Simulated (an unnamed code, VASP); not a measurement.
# CdF2 in two plane-wave programs

One calculation is typed for both programs; each brings its own data sets. How far apart do they land? The cell is taken from a series of runs on this material, whose earlier steps may have relaxed, scaled, displaced or heated it; both programs get it as it stands.

Main program and level: unnamed code; plane waves, with VASP 6.6.1 beside it; PBEsol.

## Step 1: Set-up

Symmetry: Fm-3m, No. 225, cubic system. Conventional cell: a = 5.388 Å, b = 5.388 Å, c = 5.388 Å, α = 90.00°, β = 90.00°, γ = 90.00°. Nearest to Cd lie 8 F at 2.33 Å. Nearest to F lie 4 Cd at 2.33 Å. Farther neighbours and most contacts between anions are not listed.

## Step 2: VASP: dielectric response, PBEsol

The response to a field tests empty states and converges slowly with the mesh.

Lines of VASP's logs that name or quote its potential files are left out.

Input file INCAR:

```
PREC = Accurate
ENCUT = 520
EDIFF = 1E-8
ISMEAR = 0
SIGMA = 0.01
LREAL = False
LASPH = True
NELM = 80
ALGO = Normal
ISIF = 2
LWAVE = False
LCHARG = False
GGA = PS
LEPSILON = True
```

Input file POSCAR:

```
CdF2
1.0
    0.0000000000      2.6940000000      2.6940000000
    2.6940000000      0.0000000000      2.6940000000
    2.6940000000      2.6940000000      0.0000000000
Cd F
1 2
Direct
    0.0000000000      0.0000000000      0.0000000000
    0.2500000000      0.2500000000      0.2500000000
    0.7500000000      0.7500000000      0.7500000000
```

Input file KPOINTS:

```
regular mesh
0
Gamma
  10 10 10
```

Potentials, in the order of the species: Cd and F (PBE family, release 64).

Started as:

```bash
> mpirun -np 1 vasp_std > vasp.out
```

Numbers of over 12 decimals in the logs are rounded to 6 here.

Log:

```text
[banner, memory and clock lines left out]
POSCAR found type information on POSCAR CdF
 POSCAR found :  2 types and       3 ions
|                                                                             |
|                                                                             |
|     You enforced a specific xc type in the INCAR file but a different       |
|     [... a line on the potential file left out ...]
|     I HOPE YOU KNOW WHAT YOU ARE DOING!                                     |
|                                                                             |

 LDA part: xc-table for (Slater+PW92), standard interpolation
 POSCAR, INCAR and KPOINTS ok, starting setup
 FFT: planning ... GRIDC
 FFT: planning ... GRID_SOFT
 FFT: planning ... GRID
 WAVECAR not read
 entering main loop
N       E                     dE             d eps       ncg     rms          rms(c)
DAV:   1     0.200912561845E+03    0.20091E+03   -0.15904E+04  1638   0.155E+03
DAV:   2    -0.441586040544E+01   -0.20533E+03   -0.20031E+03  1793   0.387E+02
DAV:   3    -0.129787025201E+02   -0.85628E+01   -0.85449E+01  1750   0.880E+01
DAV:   4    -0.130223827297E+02   -0.43680E-01   -0.43672E-01  1801   0.621E+00
DAV:   5    -0.130225366835E+02   -0.15395E-03   -0.15395E-03  1723   0.332E-01    0.948E+00
DAV:   6    -0.115872811817E+02    0.14353E+01   -0.42665E+00  2089   0.415E+01    0.721E+00
DAV:   7    -0.116133336144E+02   -0.26052E-01   -0.72612E-01  1605   0.887E+00    0.426E+00
DAV:   8    -0.116022865666E+02    0.11047E-01   -0.16367E-01  1735   0.409E+00    0.717E-01
DAV:   9    -0.115924410464E+02    0.98455E-02   -0.39660E-02  2021   0.257E+00    0.106E-01
DAV:  10    -0.115929395668E+02   -0.49852E-03   -0.36769E-03  1625   0.656E-01    0.975E-02
[... 79 further cycles ...]
RMM:   2    -0.209035603220E+00   -0.75401E-02   -0.41638E-03  5282   0.461E-01    0.692E-01
RMM:   3    -0.205476767884E+00    0.35588E-02   -0.24331E-03  4964   0.423E-01    0.393E-01
RMM:   4    -0.211788233528E+00   -0.63115E-02   -0.40113E-03  5069   0.562E-01    0.506E-02
RMM:   5    -0.213268302640E+00   -0.14801E-02   -0.13104E-04  5404   0.105E-01    0.875E-03
RMM:   6    -0.213346754061E+00   -0.78451E-04   -0.18611E-06  5321   0.116E-02    0.363E-03
RMM:   7    -0.213437907845E+00   -0.91154E-04   -0.10384E-06  5130   0.746E-03    0.502E-04
RMM:   8    -0.213443293142E+00   -0.53853E-05   -0.23788E-08  5342   0.143E-03    0.260E-04
RMM:   9    -0.213440888251E+00    0.24049E-05   -0.95197E-09  5108   0.518E-04    0.389E-05
RMM:  10    -0.213440420400E+00    0.46785E-06    0.22313E-09  4133   0.123E-04    0.214E-05
RMM:  11    -0.213440462348E+00   -0.41948E-07    0.15034E-09  1920   0.533E-05    0.669E-06
[... lines that VASP prints between these steps are left out ...]
```

From OUTCAR (step 2):

```text
 ion  position               nearest neighbor table
   1  0.000  0.000  0.000-   3 2.33   3 2.33   3 2.33   2 2.33   3 2.33   2 2.33   2 2.33   2 2.33

   2  0.250  0.250  0.250-   1 2.33   1 2.33   1 2.33   1 2.33
   3  0.750  0.750  0.750-   1 2.33   1 2.33   1 2.33   1 2.33

----------------------------------------------------------------------------------------

  volume of cell :      39.1041

  direct lattice vectors                    reciprocal lattice vectors
     0.000000000  2.694000000  2.694000000    -0.185597624  0.185597624  0.185597624
     2.694000000  0.000000000  2.694000000     0.185597624 -0.185597624  0.185597624
     2.694000000  2.694000000  0.000000000     0.185597624  0.185597624 -0.185597624

 Following reciprocal coordinates:
            Coordinates               Weight
  0.000000  0.000000  0.000000      1.000000
  0.100000  0.000000  0.000000      8.000000
  0.200000  0.000000  0.000000      8.000000
  0.300000  0.000000  0.000000      8.000000
  0.400000  0.000000  0.000000      8.000000
  0.500000  0.000000  0.000000      4.000000
  0.100000  0.100000  0.000000      6.000000
  0.200000  0.100000  0.000000     24.000000
  0.300000  0.100000  0.000000     24.000000
  0.400000  0.100000  0.000000     24.000000
  0.500000  0.100000  0.000000     24.000000
 -0.400000  0.100000  0.000000     24.000000
 -0.300000  0.100000  0.000000     24.000000
 -0.200000  0.100000  0.000000     24.000000
 -0.100000  0.100000  0.000000     12.000000
  0.200000  0.200000  0.000000      6.000000
  0.300000  0.200000  0.000000     24.000000
  0.400000  0.200000  0.000000     24.000000
  0.500000  0.200000  0.000000     24.000000
 -0.400000  0.200000  0.000000     24.000000
 -0.300000  0.200000  0.000000     24.000000
 -0.200000  0.200000  0.000000     12.000000
  0.300000  0.300000  0.000000      6.000000
  0.400000  0.300000  0.000000     24.000000
 [... further k-points ...]
[...]
1     -21.6573      2.00000
      2     -21.4614      2.00000
      3      -6.6246      2.00000
      4      -6.5384      2.00000
      5      -5.9977      2.00000
      6      -5.7622      2.00000
      7      -5.6868      2.00000
      8      -4.6829      2.00000
      9      -3.6546      2.00000
     10      -3.6450      2.00000
     11      -2.6552      2.00000
     12      -1.8723      2.00000
     13      -1.7372      2.00000
     14       5.7248      0.00000
     15       8.1581      0.00000
     16      11.5335      0.00000
     17      12.7493      0.00000

 [... further k-points ...]

  FORCE on cell =-STRESS in cart. coord.  units (eV):
  Direction    XX          YY          ZZ          XY          YZ          ZX
  --------------------------------------------------------------------------------------
  augment    66.27117    66.27117    66.27117    -0.00011    -0.00011    -0.00011
  -------------------------------------------------------------------------------------
  Total        0.1225846      0.1225846      0.1225846     -0.0000000      0.0000000     -0.0000000
  in kB        5.0225455      5.0225455      5.0225455     -0.0000000      0.0000000     -0.0000000
  external PRESSURE =       5.0225455 kB  Pullay stress =       0.0000000 kB

 VOLUME and BASIS-vectors are now :
 -----------------------------------------------------------------------------
  energy-cutoff  :      520.00
  volume of cell :       39.10
      direct lattice vectors                 reciprocal lattice vectors
     0.000000000  2.694000000  2.694000000    -0.185597624  0.185597624  0.185597624
     2.694000000  0.000000000  2.694000000     0.185597624 -0.185597624  0.185597624
     2.694000000  2.694000000  0.000000000     0.185597624  0.185597624 -0.185597624

 POSITION                                       TOTAL-FORCE (eV/Angst)
 -----------------------------------------------------------------------------------
      0.00000      0.00000      0.00000        -0.000000      0.000000     -0.000000
      1.34700      1.34700      1.34700         0.000000     -0.000000      0.000000
      4.04100      4.04100      4.04100         0.000000      0.000000     -0.000000
 -----------------------------------------------------------------------------------
    total drift:                                0.000000      0.000000      0.000000

 HEAD OF MICROSCOPIC STATIC DIELECTRIC TENSOR (INDEPENDENT PARTICLE, excluding Hartree and local field effects)
 ------------------------------------------------------
           2.934947     0.000000     0.000000
           0.000000     2.934947     0.000000
           0.000000    -0.000000     2.934947
 ------------------------------------------------------

 Free energy of the ion-electron system (eV)
  ---------------------------------------------------
  PAW double counting   =         0.00764262       -0.00898661
  entropy T*S    EENTRO =         0.00000000
  ---------------------------------------------------
  free energy    TOTEN  =        -0.21344043 eV

  energy without entropy =       -0.21344043

------------------------ aborting loop because EDIFF is reached ----------------------------------------

--------------------------------------- Ionic step        2  -------------------------------------------

--------------------------------------- Ionic step        3  -------------------------------------------

 Free energy of the ion-electron system (eV)
  ---------------------------------------------------
  PAW double counting   =         0.00768836       -0.00903234
  entropy T*S    EENTRO =         0.00000000
  ---------------------------------------------------
  free energy    TOTEN  =        -0.21344046 eV

  energy without entropy =       -0.21344046

 PIEZOELECTRIC TENSOR FIELD DIRECTION 3  (e Angst)
 -----------------------------------------------------------------------------
    -0.00006  0.00000  0.00000           ( -0.00001  0.00000  0.00000)
     0.00000 -0.00006 -0.00000           (  0.00000 -0.00001  0.00000)
     0.00000 -0.00000 -0.00040           (  0.00000  0.00000 -0.00002)

 PIEZOELECTRIC TENSOR FIELD DIRECTION 3  (C/m^2)
 -----------------------------------------------------------------------------
    -0.00002  0.00000  0.00000
     0.00000 -0.00002 -0.00000
     0.00000 -0.00000 -0.00017

 MACROSCOPIC STATIC DIELECTRIC TENSOR (including local field effects in DFT)
 ------------------------------------------------------
           2.865559     0.000000    -0.000000
          -0.000000     2.865559     0.000000
          -0.000000     0.000000     2.865559
 ------------------------------------------------------

 PIEZOELECTRIC TENSOR (including local field effects)  for field in x, y, z        (e  Angst)
          XX          YY          ZZ          XY          YZ          ZX
  --------------------------------------------------------------------------------
  x     0.00000     0.00000     0.00000     0.00000     0.00000     0.00000
  y     0.00000     0.00000     0.00000     0.00000     0.00000     0.00000
  z     0.00000     0.00000     0.00000     0.00000     0.00000     0.00000

 PIEZOELECTRIC TENSOR (including local field effects)  for field in x, y, z        (C/m^2)
          XX          YY          ZZ          XY          YZ          ZX
  --------------------------------------------------------------------------------
  x     0.00000     0.00000     0.00000     0.00000     0.00000     0.00000
  y     0.00000     0.00000     0.00000     0.00000     0.00000     0.00000
  z     0.00000     0.00000     0.00000     0.00000     0.00000     0.00000

 BORN EFFECTIVE CHARGES (including local field effects) (in |e|, cummulative output)
 ---------------------------------------------------------------------------------
 ion    1
    1     2.43926     0.00000     0.00000
    2     0.00000     2.43926     0.00000
    3     0.00000     0.00000     2.43926
 ion    2
    1    -1.21963     0.00000     0.00000
    2     0.00000    -1.21963     0.00000
    3     0.00000     0.00000    -1.21963
 ion    3
    1    -1.21963     0.00000     0.00000
    2     0.00000    -1.21963     0.00000
    3     0.00000     0.00000    -1.21963
```

## Step 3: unnamed code: dielectric response, PBEsol

The unnamed code runs on its default PAW (the set named soft_2) files.

The same cell, functional and mesh now go to the unnamed code, which takes its cutoff from its data sets.

Input file input.yaml:

```yaml
crystal:
  lattice:
    - [0.0, 2.694, 2.694]
    - [2.694, 0.0, 2.694]
    - [2.694, 2.694, 0.0]
  atoms:
    - { symbol: Cd, position: [0.0, 0.0, 0.0] }
    - { symbol: F, position: [0.25, 0.25, 0.25] }
    - { symbol: F, position: [0.75, 0.75, 0.75] }
kpoints:
  mp_grid: { grid: [10, 10, 10] }
scf:
  occupations: { method: fixed }
hamiltonian:
  xc: pbesol
  pseudopotentials: { kind: paw }
dielectric:
  field_mesh: kpoints
```

Started as:

```bash
> dft run input.yaml --threads 4 --pin off --max-ram 8192MiB --backend cpu --events-out ev --progress --plain --runs-dir out
```

Log:

```text
Engine: dft, x86_64-unknown-linux-gnu
Pseudopotentials: kind: paw
Pseudopotential: Cd, paw, valence charge 20, recommended cutoff 420 eV (normal), Cd.paw
Pseudopotential: F, paw, valence charge 7, recommended cutoff 420 eV (normal), F.paw
Functional definition: PBEsol
  exchange = pbesol_x
  correlation = pbesol_c
Crystal: 3 atoms, lattice volume = 39.104 Å³
Basis set: ecut = 420 eV, 749 PW (Γ), exchange–correlation on 54×54×54 points (8 copies of the dense FFT grid, shifted against one another)
Bands: 21, of which v1, the nominal top of the filled ones, is band 17 counted from 1 (16 counted from 0)
Symmetry: 48 space group operations
k-points: 102 of 1000 (irreducible under 8 space group operations, time reversal used)
Non-local potential: Cd, projectors of the file, l = 0: 3, l = 1: 2, l = 2: 2, l = 3: 1
Non-local potential: F, projectors of the file, l = 0: 2, l = 1: 2, l = 2: 1
PAW form: soft (Blöchl's): semilocal exchange-correlation on the pseudo side does not see the compensation charge
PAW frozen core: Cd, regenerated for the run's functional, and the local potential with it (the file was generated under x = pbe(κ = 0.804, μ = 0.219515), c = pbe(β = 0.066725))
PAW frozen core: F, regenerated for the run's functional, and the local potential with it (the file was generated under x = pbe(κ = 0.804, μ = 0.219515), c = pbe(β = 0.066725))
PAW one-centre angular grid: Cd, 590 points (default); XC on 64 Gauss nodes
PAW one-centre angular grid: F, 110 points (default); XC on 64 Gauss nodes
Initial density: superposition of atomic densities (neutral atoms: chi_scale 0, normalization atom), corrected by the library's trained network
Initial wavefunctions: pseudopotential atomic-orbital guess
Functional: x = pbesol(κ = 0.804, μ = 0.123457), c = pbesol(β = 0.046)
SCF iter   1: F=—  HF=-9785.883642 eV  |F-HF|=—  |Δ(HF+E_count)|=         —  Δρ=1.67e-2  dr2=7.02e-2  ethr=1.77e-3  ⟨swp⟩=4.1  Hψ=7688  notcnv=0  defer=152
preconditioner: auto → none  [insulator: Δε(μ)=2.755 eV  Ē_g=16.299 eV  n_scr=14 (ndim 8)  ℏωp=30.3 eV  f_vac=0.125  ε∞_Penn≈4.5]
SCF iter   2: F=—  HF=-9785.868130 eV  |F-HF|=—  |Δ(HF+E_count)|=   1.55e-2  Δρ=8.21e-3  dr2=1.50e-2  ethr=2.06e-4  ⟨swp⟩=2.0  Hψ=4490  notcnv=0  defer=202
SCF iter   3: F=—  HF=-9785.863627 eV  |F-HF|=—  |Δ(HF+E_count)|=   4.50e-3  Δρ=8.48e-4  dr2=1.52e-4  ethr=4.42e-5  ⟨swp⟩=2.0  Hψ=3619  notcnv=0  defer=202
SCF iter   4: F=—  HF=-9785.863642 eV  |F-HF|=—  |Δ(HF+E_count)|=   1.52e-5  Δρ=3.91e-4  dr2=2.14e-5  ethr=4.46e-7  ⟨swp⟩=2.4  Hψ=3097  notcnv=0  defer=130
SCF iter   5: F=—  HF=-9785.863652 eV  |F-HF|=—  |Δ(HF+E_count)|=   9.58e-6  Δρ=1.46e-5  dr2=3.15e-8  ethr=6.30e-8  ⟨swp⟩=2.7  Hψ=3827  notcnv=0  defer=14
SCF iter   6: F=—  HF=-9785.863643 eV  |F-HF|=—  |Δ(HF+E_count)|=   8.80e-6  Δρ=2.96e-6  dr2=9.80e-10  ethr=9.25e-11  ⟨swp⟩=2.0  Hψ=3384  notcnv=0
SCF iter   7: F=-9785.863643 eV  HF=-9785.863643 eV  |F-HF|=2.18e-11  |Δ(HF+E_count)|=   4.13e-9  Δρ=8.82e-8  dr2=1.69e-12  ethr=1.00e-12  ⟨swp⟩=4.0  Hψ=6768  notcnv=0
SCF 1 converged in 7 iterations: F = -9785.863643 eV  dr2 = 1.69e-12
  greatest PAW one-centre occupation: 1.000 electrons in one spin orbital (limit 2), on the Cd atom at site 0 (counted from 0), in its partial waves of l = 1
NSCF: frozen V_eff on 2 k-points
DFPT response loops at Γ: preconditioner auto → none (the input reference at scf.mixing.eps_inf says where Resta's filter doesn't serve); β = 0.50; Broyden in place of MSR1
SCF converged after 7 iterations
Free energy (F): -9785.863643 eV
Harris-Foulkes:  -9785.863643 eV  (|F-HF|=2.18e-11)
Internal energy: -9785.863643 eV  (E = F + TS)
E sigma→0 (E₀):  -9785.863643 eV
Fermi energy:    6.303865 eV
--- Per-component energies (eV) ---
  E_band       = -483.990906
  E_kinetic    = 916.737810
  E_local      = -4232.802707  (includes V_loc(G=0)·N_el)
  E_nonlocal   = 187.986419
  E_hartree    = 1871.247983
  E_xc         = -331.077757
  E_vxc        = -421.719695  (∫ρ·V_xc dr)
  E_paw        = -4404.529671  (= ΣΔE_a)
  E_vpaw       = -676.692794  (= ΣTr[D̂ρ^β])
  E_aug_tail   = 0.004067  (compensation charges beyond the density's cutoff)
  E_ewald      = -3793.856633
  E_core_change = 0.426845  (= ΣΔE_core)
  E_smearing   = -0.000000  (= −TS)
  E_closure    = 0.000000  (closes the sum)
  Σ components = -9785.863643   (vs F -9785.863643, Δ=0.00e0)
--- Band table (eV; the first three rows and the last of 102) ---
  k-point 0: bands = [... 13 lower, 5.3121, 5.8228, 5.8228, 5.8228, 9.2472, 18.8146, 18.8146, 18.8146]
  k-point 1: bands = [... 13 lower, 5.2458, 5.7631, 5.8277, 5.8277, 9.6384, 18.3212, 18.9654, 18.9654]
  k-point 2: bands = [... 13 lower, 5.0538, 5.4283, 5.8483, 5.8483, 10.5842, 17.3934, 19.3782, 19.3782]
  k-point 101: bands = [... 13 lower, 4.3365, 5.1870, 5.7010, 6.3039, 14.2753, 17.2002, 17.6323, 18.5181]
--- Dielectric response (ions clamped): 1 representative field direction + reference, on 102 of 1000 k-points (Σ response iterations 7) ---
  k mesh reduced under 8 symmetry operations, with k and −k counted as one. Each operation leaves every solved perturbation unchanged. A smaller set is not considered because the run solves the response to a homogeneous field
  ε∞ (high-frequency dielectric tensor):
        2.912065    -0.000000     0.000000
       -0.000000     2.912065    -0.000000
       -0.000000     0.000000     2.912065
  Born effective charges Z* (e; rows j = field, columns β = displacement):
    site 0:
         2.47059   -0.00000   -0.00000
         0.00000    2.47059    0.00000
         0.00000   -0.00000    2.47059
    site 1:
        -1.23530    0.00000    0.00000
        -0.00000   -1.23530   -0.00000
         0.00000    0.00000   -1.23530
    site 2:
        -1.23530    0.00000    0.00000
        -0.00000   -1.23530   -0.00000
         0.00000    0.00000   -1.23530
  Z* charge neutrality: 5.104e-5 e pre-enforcement
  k-mesh period / interband length: 38.1 Å / 1.40 Å = 27.14 at k = (0.0000, 0.0000, 0.0000), direct gap 3.424 eV — 14 or more, which is no proof of convergence
```

Elapsed: 3 s, on 4 threads of AMD EPYC 9R45 (Zen 5), shared host; peak memory 0.57 GiB.

## Step 4: Comparison

Known differences besides the potentials themselves: fixed occupations in the unnamed code, narrow Gaussian smearing in VASP; the data sets hold 34 valence electrons in the unnamed code (on its default PAW (the set named soft_2) files) and 26 in VASP; the cutoff is 420 eV in the unnamed code and 520 eV in VASP; the unnamed code makes its cores anew for this functional, VASP keeps those of its PBE data sets. Total energies have different zeros and are not compared.

Compared:

```
quantity  unnamed  VASP  difference
   ε∞ xx    2.91  2.87     +1.62 %
   ε∞ yy    2.91  2.87     +1.62 %
   ε∞ zz    2.91  2.87     +1.62 %
```

## Step 5: Summary of results

| Quantity | Value |
| --- | --- |
| difference in ε∞ xx (dielectric response, PBEsol) | 1.6 % |

**Reading.** The difference in ε∞ xx is 1.6 % (dielectric response, PBEsol), within the 5 % picked in this series as the mark of a large difference. The data sets hold unlike numbers of valence electrons (34 in the unnamed code and 26 in VASP), so part of the differences may come from the potentials. Such differences can come from data sets, numerical settings and the points named under the comparisons, not from the functional's error against experiment.

[Lines on the potential files, build, host, timing and source positions are cut from VASP's logs without a mark.]

[Logs are printed without paths, hosts, clocks, repeated set-up lines and the standing remarks that a program may print on its own settings, such as how far it seeks lower states.]

[Hosts, paths, dates, database ids (printed as entryN), source tags and the programs' standing remarks are cut or masked in the printed files.]

[VASP runs that did not converge can be left out without a line of their own.]
